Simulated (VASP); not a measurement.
# BeCo (Pm-3m) in VASP: a series of runs

The runs below take BeCo through single point, with PBE.

All numbers are computed with VASP 6.6.1; they aren't measurements. Logs are shortened: lines on timing, memory, paths and dates and some standing lists are left out, and cuts for length are marked.

### 1 The crystal as given

Symmetry: Pm-3m, No. 221, cubic system. The conventional cell has a = 2.606 Å, b = 2.606 Å, c = 2.606 Å, α = 90.00°, β = 90.00°, γ = 90.00°. Co (site symmetry m-3m) has 8 Be at 2.26 Å as nearest neighbours. Around Be (site symmetry m-3m) lie 8 Co at 2.26 Å.

### 2 Single point, PBE, collinear spin, typed start (volume scaled by 0.98)

Contents of INCAR:

```
SYSTEM = BeCo
PREC = Accurate ; ENCUT = 520
EDIFF = 1E-6 ; ISMEAR = -1
SIGMA = 0.05 ; LREAL = .FALSE.
LASPH = .TRUE. ; NELM = 150
ALGO = Normal ; ISIF = 2
LWAVE = .FALSE. ; LCHARG = .FALSE.
ISPIN = 2 ; MAGMOM = 2 0
LORBIT = 11 ; LMAXMIX = 4
GGA = PE ; NBANDS = 16
```

Contents of KPOINTS:

```
Automatic mesh
0
G
  10 10 10
  0 0 0
```

Contents of POSCAR:

```
BeCo
1.0
    2.5885095401      0.0000000000      0.0000000000
    0.0000000000      2.5885095401      0.0000000000
    0.0000000000      0.0000000000      2.5885095401
Co Be
1 1
Direct
    0.5000000000      0.5000000000      0.5000000000
    0.0000000000      0.0000000000      0.0000000000
```

Potentials or basis: VASP PAW PBE potentials, release 64 (Co, Be).

Launch:

```
cat potpaw_PBE.64/Co/POTCAR potpaw_PBE.64/Be/POTCAR > POTCAR
mpirun -np 1 vasp_std > vasp.out
```

OUTCAR:

```text
SYSTEM = BeCo
   PREC = Accurate
   ENCUT = 520
   EDIFF = 1E-6
   ISMEAR = -1
   LREAL = .FALSE.
   LASPH = .TRUE.
   NELM = 150
   ISIF = 2
   ISPIN = 2
   LORBIT = 11
   GGA = PE

 ion  position               nearest neighbor table
   1  0.500  0.500  0.500-   2 2.24   2 2.24   2 2.24   2 2.24   2 2.24   2 2.24   2 2.24   2 2.24

   2  0.000  0.000  0.000-   1 2.24   1 2.24   1 2.24   1 2.24   1 2.24   1 2.24   1 2.24   1 2.24

  LATTYP: Found a simple cubic cell.
 ALAT       =     2.5885095401

  Lattice vectors:

 A1 = (   2.5885095401,   0.0000000000,   0.0000000000)
 A2 = (   0.0000000000,   2.5885095401,   0.0000000000)
 A3 = (   0.0000000000,   0.0000000000,   2.5885095401)

Analysis of symmetry for initial positions (statically):
=====================================================================
 Subroutine PRICEL returns:
 Original cell was already a primitive cell.

 Routine SETGRP: Setting up the symmetry group for a
 simple cubic supercell.

 Subroutine GETGRP returns: Found 48 space group operations
 (whereof 48 operations were pure point group operations)
 out of a pool of 48 trial point group operations.

The static configuration has the point symmetry O_h .

Analysis of symmetry for dynamics (positions and initial velocities):
=====================================================================
 Subroutine PRICEL returns:
 Original cell was already a primitive cell.

 Routine SETGRP: Setting up the symmetry group for a
 simple cubic supercell.

 Subroutine GETGRP returns: Found 48 space group operations
 (whereof 48 operations were pure point group operations)
 out of a pool of 48 trial point group operations.

The dynamic configuration has the point symmetry O_h .

Analysis of structural, dynamic, and magnetic symmetry:
=====================================================================
 Subroutine PRICEL returns:
 Original cell was already a primitive cell.

 Routine SETGRP: Setting up the symmetry group for a
 simple cubic supercell.

 Subroutine GETGRP returns: Found 48 space group operations
 (whereof 48 operations were pure point group operations)
 out of a pool of 48 trial point group operations.

The overall configuration has the point symmetry O_h .

 Subroutine INISYM returns: Found 48 space group operations
 (whereof 48 operations are pure point group operations),
 and found     1 'primitive' translations

----------------------------------------------------------------------------------------

                                     Primitive cell
[... 111 lines left out ...]
     AMIX_MAG =   1.60;   BMIX_MAG =  1.00
  volume/ion in A,a.u.               =       8.67        58.52
  Fermi-wavevector in a.u.,A,eV,Ry     =   1.406553  2.657999 26.917630  1.978390
  Thomas-Fermi vector in A             =   2.528901
   LORBIT       =     11    0 simple, 1 ext, 2 COOP (PROOUT), +10 PAW based schemes
   GGA     = PE    functional components
   LHFCALC =     F    Hartree Fock is set to
   AEXX    =    0.0000 exact exchange contribution
   IVDW    =     0    specifies the selected vdW correction
   LEPSILON=     F    determine dielectric tensor
   LRPA    =     F    only Hartree local field effects (RPA)
 spin polarized calculation
  energy-cutoff  :      520.00
  volume of cell :       17.34
 maximum number of plane-waves:       480
 NGX is ok and might be reduce to    20
   NGX =  9   NGY =  9   NGZ =  9

 number of electron      11.0000005 magnetization       0.3635674

 Free energy of the ion-electron system (eV)
  ---------------------------------------------------
  ext. energy  EPLUGINS =         0.00000000
  ---------------------------------------------------
  free energy    TOTEN  =       -11.41659821 eV

  energy without entropy =      -11.40121653  energy(sigma->0) =      -11.40890737

 E-fermi :   9.0005     XC(G=0): -12.5995

 val. band max:        8.9828570738   @ k =   0.5000   0.3000   0.1000
 cond. band min:       9.0010595994   @ k =   0.1000   0.1000   0.0000
 fundamental gap:      0.0182025256
 Fermi energy:         9.0005260685

 spin component 1

 k-point     1 :       0.0000    0.0000    0.0000
  band No.  band energies     occupation
      1      -0.6006      1.00000
      2       6.1822      1.00000
      3       6.1822      1.00000
      4       8.7429      0.99425
      5       8.7429      0.99425
      6       8.7429      0.99425
[... 435 lines left out ...]
      5       7.9161      1.00000
      6       8.5986      0.99968
[... 8 lines left out ...]
     15      35.6350      0.00000
     16      36.3558      0.00000

 [... further k-points ...]

 spin component 2

 k-point     1 :       0.0000    0.0000    0.0000
  band No.  band energies     occupation
      1      -0.5977      1.00000
      2       6.4408      1.00000
      3       6.4409      1.00000
      4       9.1904      0.02192
      5       9.1904      0.02192
      6       9.1904      0.02192
[... 435 lines left out ...]
      5       8.3002      1.00000
      6       9.0365      0.32734
[... 8 lines left out ...]
     15      35.6425      0.00000
     16      36.3946      0.00000

 [... further k-points ...]
[... 5 lines left out ...]
  --------------------------------------------------------------------------------------
  -------------------------------------------------------------------------------------
  Total        0.0924591      0.0924591      0.0924591     -0.0000000      0.0000000     -0.0000000
  in kB        8.5410419      8.5410419      8.5410419     -0.0000000      0.0000000     -0.0000000
  external PRESSURE =       8.5410419 kB  Pullay stress =       0.0000000 kB

 VOLUME and BASIS-vectors are now :
 -----------------------------------------------------------------------------
  energy-cutoff  :      520.00
  volume of cell :       17.34
      direct lattice vectors                 reciprocal lattice vectors
     2.588509540  0.000000000  0.000000000     0.386322702  0.000000000  0.000000000
     0.000000000  2.588509540  0.000000000     0.000000000  0.386322702  0.000000000
     0.000000000  0.000000000  2.588509540     0.000000000  0.000000000  0.386322702

 POSITION                                       TOTAL-FORCE (eV/Angst)
 -----------------------------------------------------------------------------------
      1.29425      1.29425      1.29425         0.000000      0.000000      0.000000
      0.00000      0.00000      0.00000         0.000000      0.000000      0.000000
 -----------------------------------------------------------------------------------
    total drift:                               -0.000000      0.000000     -0.000000

  FREE ENERGIE OF THE ION-ELECTRON SYSTEM (eV)
  ---------------------------------------------------
  free  energy   TOTEN  =       -11.4165982110 eV

  energy  without entropy=      -11.4012165342  energy(sigma->0) =      -11.40890737

 total charge

# of ion       s       p       d       tot
------------------------------------------
    1        0.483   0.576   7.428   8.487
    2        0.462   0.732   0.000   1.194
--------------------------------------------------
tot          0.944   1.308   7.428   9.681

 magnetization (x)

# of ion       s       p       d       tot
------------------------------------------
    1        0.000   0.003   0.383   0.386
    2       -0.005  -0.016   0.000  -0.021
--------------------------------------------------
tot         -0.005  -0.013   0.383   0.366
```

OSZICAR:

```text
N       E                     dE             d eps       ncg     rms          rms(c)
DAV:   1     0.324737383013E+02    0.32474E+02   -0.50621E+03  3680   0.788E+02
DAV:   2    -0.123519957219E+02   -0.44826E+02   -0.40122E+02  4040   0.156E+02
DAV:   3    -0.140517338793E+02   -0.16997E+01   -0.16846E+01  4464   0.323E+01
DAV:   4    -0.140680775456E+02   -0.16344E-01   -0.16340E-01  4576   0.293E+00
DAV:   5    -0.140684860445E+02   -0.40850E-03   -0.40849E-03  4608   0.432E-01    0.159E+01
DAV:   6    -0.158007694878E+02   -0.17323E+01   -0.69899E+01  4800   0.852E+01    0.185E+01
DAV:   7    -0.114804518025E+02    0.43203E+01   -0.35715E+01  4656   0.489E+01    0.263E+00
DAV:   8    -0.114336320649E+02    0.46820E-01   -0.24131E-01  4352   0.354E+00    0.147E+00
DAV:   9    -0.114219559093E+02    0.11676E-01   -0.16303E-02  5592   0.904E-01    0.964E-01
DAV:  10    -0.114168385836E+02    0.51173E-02   -0.13589E-02  5808   0.805E-01    0.251E-01
DAV:  11    -0.114166011947E+02    0.23739E-03   -0.17425E-04  3968   0.105E-01    0.661E-02
DAV:  12    -0.114165996259E+02    0.15688E-05   -0.11102E-05  4520   0.252E-02    0.320E-02
DAV:  13    -0.114165981454E+02    0.14805E-05   -0.31993E-06  4040   0.160E-02    0.133E-02
DAV:  14    -0.114165982110E+02   -0.65574E-07   -0.15910E-06  2200   0.104E-02
   1 F= -.11416598E+02 E0= -.11408907E+02  d E =-.153817E-01  mag=     0.3643
```

It took 34 s on 1 thread of Intel Xeon Platinum 8259CL at 2.50GHz (Skylake/Cascade Lake), shared host; peak memory 0.15 GiB.

Results:

* Free energy: -11.4166 eV
* Pressure: 0.9 GPa
* Band gap on the k mesh: none (metal or under the smearing width)
* Net moment: 0.36 μB per cell
* Site moments: Co +0.39; Be -0.02 μB
* Valence electrons inside the program's atomic spheres: Co 8.49; Be 1.19

Levels at points of the mesh, in eV from the Fermi level:
Spin up:
```tsv
k point	band 3	band 4	band 5	band 6	band 7	band 8	band 9	band 10
(0.00, 0.00, 0.00)	-2.82	-0.26	-0.26	-0.26	7.76	7.76	7.76	15.33
(0.50, 0.00, 0.00)	-2.33	-1.45	-1.45	-0.16	1.28	12.56	12.56	15.52
(0.50, 0.50, 0.00)	-1.30	-1.30	-1.00	-1.00	0.48	6.47	7.12	12.63
(0.50, 0.50, 0.50)	-4.02	0.52	0.52	6.77	6.77	6.77	7.26	7.26
```
Spin down:
```tsv
k point	band 1	band 2	band 3	band 4	band 5	band 6	band 7	band 8	band 9	band 10
(0.00, 0.00, 0.00)	-9.60	-2.56	-2.56	0.19	0.19	0.19	7.75	7.75	7.75	15.37
(0.50, 0.00, 0.00)	-5.96	-4.17	-2.05	-1.07	-1.07	0.29	1.58	12.58	12.58	15.46
(0.50, 0.50, 0.00)	-4.11	-2.17	-1.32	-1.32	-0.58	-0.58	0.82	6.63	7.31	12.57
(0.50, 0.50, 0.50)	-3.79	-3.79	-3.79	0.87	0.87	6.82	6.82	6.82	7.44	7.44
```

### 3 Single point, PBE, collinear spin, typed start

Contents of INCAR:

```
SYSTEM = BeCo
PREC = Accurate ; ENCUT = 520
EDIFF = 1E-7 ; ISMEAR = -1
SIGMA = 0.05 ; LREAL = .FALSE.
LASPH = .TRUE. ; NELM = 150
ALGO = Normal ; ISIF = 2
LWAVE = .FALSE. ; LCHARG = .TRUE.
ISPIN = 2 ; MAGMOM = 2 0
LORBIT = 11 ; LMAXMIX = 4
GGA = PE ; LELF = .TRUE.
LVHAR = .TRUE. ; NBANDS = 16
```

KPOINTS is that of step 2.

Contents of POSCAR:

```
BeCo
1.0
    2.6060000000      0.0000000000      0.0000000000
    0.0000000000      2.6060000000      0.0000000000
    0.0000000000      0.0000000000      2.6060000000
Co Be
1 1
Direct
    0.5000000000      0.5000000000      0.5000000000
    0.0000000000      0.0000000000      0.0000000000
```

Potentials or basis: VASP PAW PBE potentials, release 64 (Co, Be).

Launch:

```
cat potpaw_PBE.64/Co/POTCAR potpaw_PBE.64/Be/POTCAR > POTCAR
mpirun -np 1 vasp_std > vasp.out
```

It took 36 s on 1 thread of Intel Xeon Platinum 8259CL at 2.50GHz (Skylake/Cascade Lake), shared host; peak memory 0.14 GiB.

It converged, with:

- Free energy: -11.4142 eV
- Pressure: -3.0 GPa
- Band gap on the k mesh: none (metal or under the smearing width)
- Net moment: 0.40 μB per cell
- Site moments: Co +0.42; Be -0.02 μB
- Valence electrons inside the program's atomic spheres: Co 8.45; Be 1.17

Levels at points of the mesh, in eV from the Fermi level:
Spin up:
| k point | band 3 | band 4 | band 5 | band 6 | band 7 | band 8 | band 9 | band 10 |
| --- | --- | --- | --- | --- | --- | --- | --- | --- |
| (0.00, 0.00, 0.00) | -2.76 | -0.29 | -0.29 | -0.29 | 7.66 | 7.66 | 7.66 | 15.13 |
| (0.50, 0.00, 0.00) | -2.29 | -1.44 | -1.44 | -0.19 | 1.21 | 12.37 | 12.37 | 15.39 |
| (0.50, 0.50, 0.00) | -1.27 | -1.27 | -1.00 | -1.00 | 0.43 | 6.29 | 6.94 | 12.47 |
| (0.50, 0.50, 0.50) | -3.94 | 0.47 | 0.47 | 6.67 | 6.67 | 6.67 | 7.12 | 7.12 |
Spin down:
| k point | band 1 | band 2 | band 3 | band 4 | band 5 | band 6 | band 7 | band 8 | band 9 | band 10 |
| --- | --- | --- | --- | --- | --- | --- | --- | --- | --- | --- |
| (0.00, 0.00, 0.00) | -9.49 | -2.47 | -2.47 | 0.20 | 0.20 | 0.20 | 7.64 | 7.64 | 7.64 | 15.18 |
| (0.50, 0.00, 0.00) | -5.86 | -4.14 | -1.98 | -1.02 | -1.02 | 0.30 | 1.54 | 12.39 | 12.39 | 15.33 |
| (0.50, 0.50, 0.00) | -4.02 | -2.11 | -1.29 | -1.29 | -0.55 | -0.55 | 0.81 | 6.48 | 7.14 | 12.40 |
| (0.50, 0.50, 0.50) | -3.69 | -3.69 | -3.69 | 0.86 | 0.86 | 6.72 | 6.72 | 6.72 | 7.31 | 7.31 |
